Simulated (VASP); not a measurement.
## CuSbTeSe: energy above the lowest point against volume scale, fitted and tested on a withheld row

System: CuSbTeSe, 1 Te, 1 Sb, 1 Se and 1 Cu in the cell, space group P4/mmm. It takes the structure of a Materials Project entry for AgSbTeSe (space group 123 there), with some of its atoms replaced by other elements, volume scaled by an estimate. From the study “CuSbTeSe: structure and properties in VASP”.

Method: PW91, no spin polarisation; plane waves and PAW (Te, Sb, Se, Cu); invented cell; PW91, no spin polarisation; plane waves and PAW (Te, Sb, Se, Cu); invented cell (VASP 6.6.1). Settings shared by all rows: PAW release PBE 64, 6×6×4 k-mesh, ENCUT 400 eV, ISMEAR 0, SIGMA 0.05 eV. The other levels ran on the cell relaxed with PW91, and without spin-orbit coupling unless named. Spin-orbit coupling is left out, and with elements this heavy it would split and shift bands near the Fermi level. The k-sampling is coarse for a metal, so the Fermi level, pressures and the shape of the cell carry errors. Magnetism was not tested. All values are for a static lattice at zero temperature.

Computed values, one withheld:

```tsv
volume scale	energy above the lowest point (meV/atom)
0.94	20.81
0.96	9.19
0.98	2.44
1	0.00
1.02	?
1.04	6.27
1.06	14.20
```

Q: Choose a law, fit it, and give the withheld energy above the lowest point (volume scale = 1.02).

**Law.** Energy against volume follows the Birch–Murnaghan form, which is a polynomial in the Eulerian strain: third order, a cubic in t = (V/1)^(−2/3) − 1. In symbols, E = c0 + c1 t + c2 t² + c3 t³, with energy above the lowest point in meV/atom.

**Fit.** Least squares on 6 rows gives c0 = -0.001626, c1 = 32.6969, c2 = 10790.5 and c3 = 3958.09.

```tsv
volume scale	t	computed	fit	computed − fit
0.94	0.042113	20.81	20.808	0.002
0.96	0.027588	9.19	9.196	-0.006
0.98	0.01356	2.44	2.436	0.004
1	0	0.00	-0.002	0.002
1.04	-0.025808	6.27	6.274	-0.004
1.06	-0.038101	14.20	14.198	0.002
```

The slope vanishes at t = -0.001516, so the minimum lies at V = 1 × (1 + t)^(−3/2) = 1.002.

Shape and fractional positions are held, so this modulus can lie above that of a cell free to relax.

**Prediction.** At volume scale = 1.02, t = -0.013115, so the law predicts 1.417 meV/atom. The computed value is 1.41 meV/atom, within one unit of its last digit of the prediction. The row lies between fitted rows, so this is an interpolation. The miss is of the size of the rounding of the printed values.

Measured cost of this study's runs, whether or not they are used above (VASP, SCF, PW91, CuSbTeSe, 4 atoms, k-mesh 6×6×4, cutoff 400 eV): 7 runs, 22 to 27 s each, on 2 MPI ranks of Intel Xeon Platinum 8259CL at 2.50GHz (Skylake/Cascade Lake), shared host.

[Lines on the potential files, build, host, timing and source positions are cut from VASP's logs without a mark.]

[Logs are printed without paths, hosts, clocks, repeated set-up lines and the standing remarks that a program may print on its own settings, such as how far it seeks lower states.]

[Hosts, paths, dates, database ids (printed as entryN), source tags and the programs' standing remarks are cut or masked in the printed files.]

[A measured line is paired with the nearest computed mode of its activity, which favours agreement.]

[In band tables of VASP the shares of atoms and orbitals are scaled to a sum of 1 inside the atoms' spheres.]
